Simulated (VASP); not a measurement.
```xyz
3
Lattice="0.0000 2.7318 2.7318 2.7318 0.0000 2.7318 2.7318 2.7318 0.0000" Properties=species:S:1:pos:R:3 pbc="T T T"
Ce     0.0000     0.0000     0.0000
O      1.3659     1.3659     1.3659
O      4.0977     4.0977     4.0977
```

Calculation: optB88-vdW, VASP's PBE PAW potentials (set 64) (plane waves; VASP). Numerical set-up: 520 eV cut-off, 7×7×7 Γ-centred mesh, Gaussian smearing of 0.050 eV, potentials Ce O.

### Question
Give the energy at these volumes per atom, relative to the lowest: 12.75, 13.16, 13.57, 13.97, 14.38 Å³.

### Answer
32.2, 8.0, 0.0, 5.6, 23.0 meV/atom. A third-order Birch-Murnaghan fit gives B0 = 178 GPa and B0′ = 4.4.

Measured: bulk modulus 220 GPa (computed value off by -19.1 %), as given by High Pressure Brillouin Spectroscopy and X-ray Diffraction of Cerium Dioxide, PMC8269805; a 5.391 Å at 0 K (computed value off by +1.4 %), as given by Stimac et al., (2024), arXiv:2411.06536 [extrapolated to 0 K]. The calculation is for a static lattice, while the measured bulk modulus holds thermal and zero-point effects, which are part of the difference.

The compound is CeO2 in the fluorite structure. It was relaxed first. The run is not spin-polarised, so no magnetic state was tried.
